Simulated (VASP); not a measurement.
# Tc3Mo (I4/mmm) in VASP: single point with PBEsol

Aim: the single point of Tc3Mo with PBEsol.

Program: VASP 6.6.1. These are calculated values, not measurements. Logs are shortened: lines on timing, memory, paths and dates and some standing lists are left out, and cuts for length are marked.

## (1) The cell of the first run

Symmetry: I4/mmm, No. 139, tetragonal system. Conventional cell: a = 3.920 Å, b = 3.920 Å, c = 7.814 Å, α = 90.00°, β = 90.00°, γ = 90.00°. Tc (site symmetry -4m2) has 8 Tc at 2.77 Å and 4 Mo at 2.77 Å within 3.6 Å. Tc (site symmetry 4/mmm) has 8 Tc at 2.77 Å and 4 Mo at 2.77 Å within 3.6 Å. Within 3.6 Å of Mo (site symmetry 4/mmm) lie 12 Tc at 2.77 Å.

## (2) Single point, PBEsol

INCAR

```
PREC     = Accurate       # precision mode
ENCUT    = 500            # plane-wave cutoff, eV
EDIFF    = 1E-6           # SCF threshold, eV
ISMEAR   = 1              # smearing method
SIGMA    = 0.15           # smearing width, eV
LREAL    = False          # projectors in reciprocal space
LASPH    = True           # aspherical terms in the spheres
NELM     = 120            # most SCF steps
ALGO     = Normal         # electronic algorithm
ISIF     = 2              # what is computed and relaxed
LWAVE    = False          # write WAVECAR
LCHARG   = False          # write CHGCAR
GGA      = PS             # functional
NBANDS   = 34             # bands
GGA_COMPAT= False
```

KPOINTS

```
regular mesh
0
Gamma
  5 5 5
```

POSCAR

```
Tc3Mo
1.0
   -1.9597600000      1.9597600000      3.9068480000
    1.9597600000     -1.9597600000      3.9068480000
    1.9597600000      1.9597600000     -3.9068480000
Tc Mo
3 1
Direct
    0.7500000000      0.2500000000      0.5000000000
    0.2500000000      0.7500000000      0.5000000000
    0.5000000000      0.5000000000      0.0000000000
    0.0000000000      0.0000000000      0.0000000000
```

Potentials or basis: VASP PAW PBE potentials, release 64 (Tc_pv, Mo_sv).

Command:

```
cat potpaw_PBE.64/Tc_pv/POTCAR potpaw_PBE.64/Mo_sv/POTCAR > POTCAR
mpirun -np 1 vasp_std > vasp.out
```

OUTCAR:

```text
PREC = Accurate
   ENCUT = 500
   EDIFF = 1E-6
   ISMEAR = 1
   LREAL = False
   LASPH = True
   NELM = 120
   ISIF = 2
   GGA = PS

 ion  position               nearest neighbor table
   1  0.750  0.250  0.500-   3 2.77   4 2.77   3 2.77   4 2.77   3 2.77   4 2.77   3 2.77   4 2.77
                             2 2.77   2 2.77   2 2.77   2 2.77
   2  0.250  0.750  0.500-   4 2.77   3 2.77   3 2.77   4 2.77   3 2.77   4 2.77   4 2.77   3 2.77
                             1 2.77   1 2.77   1 2.77   1 2.77
   3  0.500  0.500  0.000-   2 2.77   1 2.77   1 2.77   2 2.77   1 2.77   2 2.77   2 2.77   1 2.77
                             4 2.77   4 2.77   4 2.77   4 2.77
   4  0.000  0.000  0.000-   1 2.77   2 2.77   1 2.77   2 2.77   1 2.77   2 2.77   1 2.77   2 2.77
                             3 2.77   3 2.77   3 2.77   3 2.77

  LATTYP: Found a body centered tetragonal cell.
 ALAT       =     3.9195200000
 C/A-ratio  =     1.9935339021

  Lattice vectors:

 A1 = (  -1.9597600000,   1.9597600000,   3.9068480000)
 A2 = (   1.9597600000,  -1.9597600000,   3.9068480000)
 A3 = (   1.9597600000,   1.9597600000,  -3.9068480000)

Analysis of symmetry for initial positions (statically):
=====================================================================
 Subroutine PRICEL returns:
 Original cell was already a primitive cell.

 Routine SETGRP: Setting up the symmetry group for a
 body centered tetragonal supercell.

 Subroutine GETGRP returns: Found 16 space group operations
 (whereof 16 operations were pure point group operations)
 out of a pool of 16 trial point group operations.

The static configuration has the point symmetry D_4h.

Analysis of symmetry for dynamics (positions and initial velocities):
=====================================================================
 Subroutine PRICEL returns:
 Original cell was already a primitive cell.

 Routine SETGRP: Setting up the symmetry group for a
 body centered tetragonal supercell.

 Subroutine GETGRP returns: Found 16 space group operations
 (whereof 16 operations were pure point group operations)
 out of a pool of 16 trial point group operations.

The dynamic configuration has the point symmetry D_4h.

 Subroutine INISYM returns: Found 16 space group operations
 (whereof 16 operations are pure point group operations),
 and found     1 'primitive' translations

----------------------------------------------------------------------------------------

                                     Primitive cell

  volume of cell :      60.0195

  direct lattice vectors                    reciprocal lattice vectors
    -1.959760000  1.959760000  3.906848000     0.000000000  0.255133282  0.127980408
     1.959760000 -1.959760000  3.906848000     0.255133282  0.000000000  0.127980408
     1.959760000  1.959760000 -3.906848000     0.255133282  0.255133282  0.000000000

  length of vectors
     4.790070961  4.790070961  4.790070961     0.285432963  0.285432963  0.360812947

  position of ions in fractional coordinates (direct lattice)
     0.750000000  0.250000000  0.500000000
     0.250000000  0.750000000  0.500000000
     0.500000000  0.500000000  0.000000000
     0.000000000  0.000000000  0.000000000

  ion indices of the primitive-cell ions
   primitive index   ion index
                 1           1
                 2           2
                 3           3
                 4           4

----------------------------------------------------------------------------------------

 KPOINTS: regular mesh

Automatic generation of k-mesh.
 Grid dimensions read from file:
 generate k-points for:    5    5    5

 Generating k-lattice:

  Cartesian coordinates                     Fractional coordinates (reciprocal lattice)
     0.000000000  0.051026656  0.025596082     0.200000000  0.000000000  0.000000000
     0.051026656  0.000000000  0.025596082     0.000000000  0.200000000  0.000000000
     0.051026656  0.051026656  0.000000000     0.000000000  0.000000000  0.200000000

  Length of vectors
     0.057086593  0.057086593  0.072162589

  Shift w.r.t. Gamma in fractional coordinates (k-lattice)
     0.000000000  0.000000000  0.000000000

 Subroutine IBZKPT returns following result:
 ===========================================

 Found     18 irreducible k-points:

 Following reciprocal coordinates:
            Coordinates               Weight
  0.000000  0.000000  0.000000      1.000000
  0.200000  0.000000 -0.000000      8.000000
  0.400000  0.000000 -0.000000      8.000000
  0.200000  0.200000 -0.000000      8.000000
  0.400000  0.200000 -0.000000     16.000000
 -0.400000  0.200000  0.000000     16.000000
[... 10 lines left out ...]
 -0.400000  0.400000  0.400000      4.000000
 -0.400000 -0.400000  0.400000      2.000000
   k-points           NKPTS =     18   k-points in BZ     NKDIM =     18   number of bands    NBANDS=     34
   number of dos      NEDOS =    301   number of ions     NIONS =      4
   total plane-waves  NPLWV =  46656
   dimension x,y,z NGX =    36 NGY =   36 NGZ =   36
   dimension x,y,z NGXF=    72 NGYF=   72 NGZF=   72
   ions per type =               3   1
   NGX,Y,Z   is equivalent  to a cutoff of  12.49, 12.49, 12.49 a.u.
   NGXF,Y,Z  is equivalent  to a cutoff of  24.99, 24.99, 24.99 a.u.
 SYSTEM =  unknown system
   PREC   = accura    normal or accurate (medium, high low for compatibility)
   ISTART =      0    job   : 0-new  1-cont  2-samecut
   ICHARG =      2    charge: 1-file 2-atom 10-const
   ISPIN  =      1    spin polarized calculation?
   LNONCOLLINEAR =      F non collinear calculations
   LSORBIT =      F    spin-orbit coupling
   LASPH  =      T    aspherical Exc in radial PAW
   ENCUT  =  500.0 eV  36.75 Ry    6.06 a.u.   8.73  8.73  8.73*2*pi/ulx,y,z
   NELM   =    120;   NELMIN=  2; NELMDL= -5     # of ELM steps
   EDIFF  = 0.1E-05   stopping-criterion for ELM
   LREAL  =      F    real-space projection
   EDIFFG = 0.1E-04   stopping-criterion for IOM
   NSW    =      0    number of steps for IOM
   IBRION =     -1    ionic relax: 0-MD 1-quasi-New 2-CG
   NFREE  =      0    steps in history (QN), initial steepest desc. (CG)
   ISIF   =      2    stress and relaxation
   ISYM   =      2    0-nonsym 1-usesym 2-fastsym
   POTIM  = 0.5000    time-step for ionic-motion
   TEBEG  =    0.0;   TEEND  =   0.0 temperature during run
   PSTRESS=    0.0 pullay stress
   NELECT =      53.0000    total number of electrons
   NUPDOWN=      -1.0000    fix difference up-down
   EMIN   =  10.00;   EMAX   =-10.00  energy-range for DOS
   EFERMI =   0.00;   METHOD = LEGACY
   ISMEAR =     1;   SIGMA  =   0.15  broadening in eV -4-tet -1-fermi 0-gaus
   EFERMI_NEDOS =   21; number of points for ismear=-14 and -15
   IALGO  =     38    algorithm
   IMIX   =      4    mixing-type and parameters
     AMIX     =   0.40;   BMIX     =  1.00
     AMIX_MAG =   1.60;   BMIX_MAG =  1.00
  volume/ion in A,a.u.               =      15.00       101.26
  Fermi-wavevector in a.u.,A,eV,Ry     =   1.570614  2.968029 33.563221  2.466827
  Thomas-Fermi vector in A             =   2.672321
   LORBIT       =      0    0 simple, 1 ext, 2 COOP (PROOUT), +10 PAW based schemes
   GGA     = PS    functional components
   LHFCALC =     F    Hartree Fock is set to
   AEXX    =    0.0000 exact exchange contribution
   IVDW    =     0    specifies the selected vdW correction
   LEPSILON=     F    determine dielectric tensor
   LRPA    =     F    only Hartree local field effects (RPA)
 non-spin polarized calculation
 Methfessel and Paxton  Order N= 1 SIGMA  =   0.15
  energy-cutoff  :      500.00
  volume of cell :       60.02
 maximum number of plane-waves:      1536
   NGX = 17   NGY = 17   NGZ = 17

 number of electron      53.0000005 magnetization

 Free energy of the ion-electron system (eV)
  ---------------------------------------------------
  ext. energy  EPLUGINS =         0.00000000
  ---------------------------------------------------
  free energy    TOTEN  =       -44.89910894 eV

  energy without entropy =      -44.89840523  energy(sigma->0) =      -44.89887437

 E-fermi :  12.1190     XC(G=0): -13.6830

 val. band max:       12.1079226388   @ k =   0.4000   0.2000  -0.0000
 cond. band min:      12.1299682473   @ k =  -0.4000  -0.4000   0.4000
 fundamental gap:      0.0220456084
 Fermi energy:        12.1189673277

 k-point     1 :       0.0000    0.0000    0.0000
  band No.  band energies     occupation
      1     -48.5495      2.00000
      2     -27.0364      2.00000
      3     -26.7998      2.00000
      4     -26.7998      2.00000
      5     -26.6770      2.00000
      6     -26.6770      2.00000
[... 26 lines left out ...]
     33      15.8220      0.00000
     34      15.9696      0.00000

 k-point     2 :       0.2000    0.0000   -0.0000
  band No.  band energies     occupation
      1     -48.5497      2.00000
      2     -27.0077      2.00000
      3     -26.8101      2.00000
      4     -26.7933      2.00000
      5     -26.6852      2.00000
      6     -26.6401      2.00000
[... 26 lines left out ...]
     33      15.2144      0.00000
     34      15.6299      0.00000

 k-point     3 :       0.4000    0.0000   -0.0000
  band No.  band energies     occupation
      1     -48.5500      2.00000
      2     -26.9501      2.00000
      3     -26.8107      2.00000
      4     -26.7731      2.00000
      5     -26.6134      2.00000
      6     -26.5707      2.00000
[... 26 lines left out ...]
     33      14.2454     -0.00000
     34      15.1010     -0.00000

 k-point     4 :       0.2000    0.2000   -0.0000
  band No.  band energies     occupation
      1     -48.5498      2.00000
      2     -26.9945      2.00000
      3     -26.8788      2.00000
      4     -26.8196      2.00000
      5     -26.5825      2.00000
      6     -26.5603      2.00000
[... 26 lines left out ...]
     33      15.4910      0.00000
     34      15.5151      0.00000

 k-point     5 :       0.4000    0.2000   -0.0000
  band No.  band energies     occupation
      1     -48.5497      2.00000
      2     -26.9841      2.00000
      3     -26.8957      2.00000
      4     -26.8009      2.00000
      5     -26.6864      2.00000
      6     -26.5145      2.00000
[... 399 lines left out ...]
 k-point    16 :      -0.2000   -0.2000    0.2000
  band No.  band energies     occupation
      1     -48.5499      2.00000
      2     -26.9638      2.00000
      3     -26.8904      2.00000
      4     -26.8904      2.00000
      5     -26.5782      2.00000
      6     -26.5782      2.00000
[... 26 lines left out ...]
     33      15.0252     -0.00000
     34      15.4635      0.00000

 k-point    17 :      -0.4000    0.4000    0.4000
  band No.  band energies     occupation
      1     -48.5506      2.00000
      2     -26.9375      2.00000
      3     -26.9287      2.00000
      4     -26.7315      2.00000
      5     -26.6702      2.00000
      6     -26.5022      2.00000
[... 26 lines left out ...]
     33      14.9883     -0.00000
     34      15.2132      0.00000

 k-point    18 :      -0.4000   -0.4000    0.4000
  band No.  band energies     occupation
      1     -48.5507      2.00000
      2     -26.9711      2.00000
      3     -26.9711      2.00000
      4     -26.7748      2.00000
      5     -26.5393      2.00000
      6     -26.4940      2.00000
[... 26 lines left out ...]
     33      15.1914      0.00000
     34      15.4603      0.00000

------------------------ aborting loop because EDIFF is reached ----------------------------------------

  FORCE on cell =-STRESS in cart. coord.  units (eV):
  Direction    XX          YY          ZZ          XY          YZ          ZX
  --------------------------------------------------------------------------------------
  -------------------------------------------------------------------------------------
  Total       -4.5336042     -4.5336042     -4.6110201      0.0000000     -0.0000000      0.0000000
  in kB     -121.0213229   -121.0213229   -123.0878854      0.0000000     -0.0000000      0.0000000
  external PRESSURE =    -121.7101771 kB  Pullay stress =       0.0000000 kB

 VOLUME and BASIS-vectors are now :
 -----------------------------------------------------------------------------
  energy-cutoff  :      500.00
  volume of cell :       60.02
      direct lattice vectors                 reciprocal lattice vectors
    -1.959760000  1.959760000  3.906848000     0.000000000  0.255133282  0.127980408
     1.959760000 -1.959760000  3.906848000     0.255133282  0.000000000  0.127980408
     1.959760000  1.959760000 -3.906848000     0.255133282  0.255133282  0.000000000

 POSITION                                       TOTAL-FORCE (eV/Angst)
 -----------------------------------------------------------------------------------
      0.00000      1.95976      1.95342         0.000000      0.000000     -0.000000
      1.95976      0.00000      1.95342         0.000000     -0.000000      0.000000
      0.00000      0.00000      3.90685        -0.000000      0.000000     -0.000000
      0.00000      0.00000      0.00000        -0.000000      0.000000     -0.000000
 -----------------------------------------------------------------------------------
    total drift:                               -0.000000      0.000000      0.000000

  FREE ENERGIE OF THE ION-ELECTRON SYSTEM (eV)
  ---------------------------------------------------
  free  energy   TOTEN  =       -44.8991089436 eV

  energy  without entropy=      -44.8984052347  energy(sigma->0) =      -44.89887437
```

Wall time 98 s (1 thread of AMD EPYC, shared host); peak memory 0.18 GiB.

Results:

```
Free energy            : -44.8991 eV
Pressure               : -12.2 GPa
Band gap on the k mesh : zero (an odd number of electrons rules out a gap without spin polarisation)
```

Stress tensor (GPa, compression positive):
```
-12.10   0.00   0.00
  0.00 -12.10   0.00
  0.00   0.00 -12.31
```

Caveat: the cell stands under tension; the PAW data sets were made with another functional, which shifts forces and pressure a little.
